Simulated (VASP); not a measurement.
Write the native input for VASP 6.6.1 that does the following.

* Task: relaxation of the atoms
* Functional: PBE
* Dispersion: D3(BJ)
* Potentials or basis: VASP PAW PBE potentials, release 64 (S, Zr_sv)
* Cutoff: 450 eV
* k mesh: 9 × 9 × 1
* Occupations: gaussian, width 0.05 eV
* Spin: no spin polarisation
* Dipole correction: yes
* Atoms held fixed (from 0): [0, 4, 1]
* Further INCAR settings: ALGO = Normal; EDIFF = 1e-07; NELMDL = -8; IBRION = 2; EDIFFG = -0.03; NSW = 90

The structure of ZrS2 lies in POSCAR:

```
ZrS2
1.0
    3.6350196807      0.0000000000      0.0000000000
   -1.8175098403      3.1480193867      0.0000000000
    0.0000000000      0.0000000000     25.6441541884
S Zr
4 2
Selective dynamics
Direct
    0.6666666667      0.3333333333      0.3314595575  F F F
    0.3333333333      0.6666666667      0.4453806002  F F F
    0.6666666667      0.3333333333      0.5546193998  T T T
    0.3333333333      0.6666666667      0.6685404425  T T T
    0.0000000000      0.0000000000      0.3884200789  F F F
    0.0000000000      0.0000000000      0.6115799211  T T T
```

These files were run (other wordings do the same):

INCAR

```
ALGO     = Normal         # electronic algorithm
DIPOL    = 0.5 0.5 0.500
EDIFF    = 1E-7           # SCF threshold, eV
EDIFFG   = -0.03          # ionic threshold
ENCUT    = 450            # plane-wave cutoff, eV
GGA      = PE             # functional
GGA_COMPAT= F            
IBRION   = 2              # ionic algorithm
IDIPOL   = 3            
ISIF     = 2              # what is computed and relaxed
ISMEAR   = 0              # smearing method
IVDW     = 12             # dispersion correction
LASPH    = T              # aspherical terms in the spheres
LCHARG   = F              # write CHGCAR
LDIPOL   = T            
LREAL    = F              # projectors in reciprocal space
LWAVE    = F              # write WAVECAR
NELM     = 120            # most SCF steps
NELMDL   = -8           
NELMIN   = 4            
NSW      = 90             # ionic steps
PREC     = Accurate       # precision mode
SIGMA    = 0.05           # smearing width, eV
```

KPOINTS

```
k-points
0
Gamma
  9 9 1
```

Potentials or basis: VASP PAW PBE potentials, release 64 (S, Zr_sv).

Command:

```bash
$ cat potpaw_PBE.64/S/POTCAR potpaw_PBE.64/Zr_sv/POTCAR > POTCAR
$ mpirun -np 1 vasp_std > vasp.out
```

It gave:

```yaml
Energy_gained_by_relaxing: 0.0 meV/atom
Ionic_steps: 2
Band_gap_on_the_k_mesh: 1.02 eV (least direct gap 1.64 eV)
Dispersion_energy_per_atom: -0.303 eV
```

Wall time 5.7 min on 1 thread of Intel(R) Xeon(R) Platinum 8375C CPU @ 2.90GHz (Ice Lake), with other jobs on the host, peak memory 0.41 GiB.
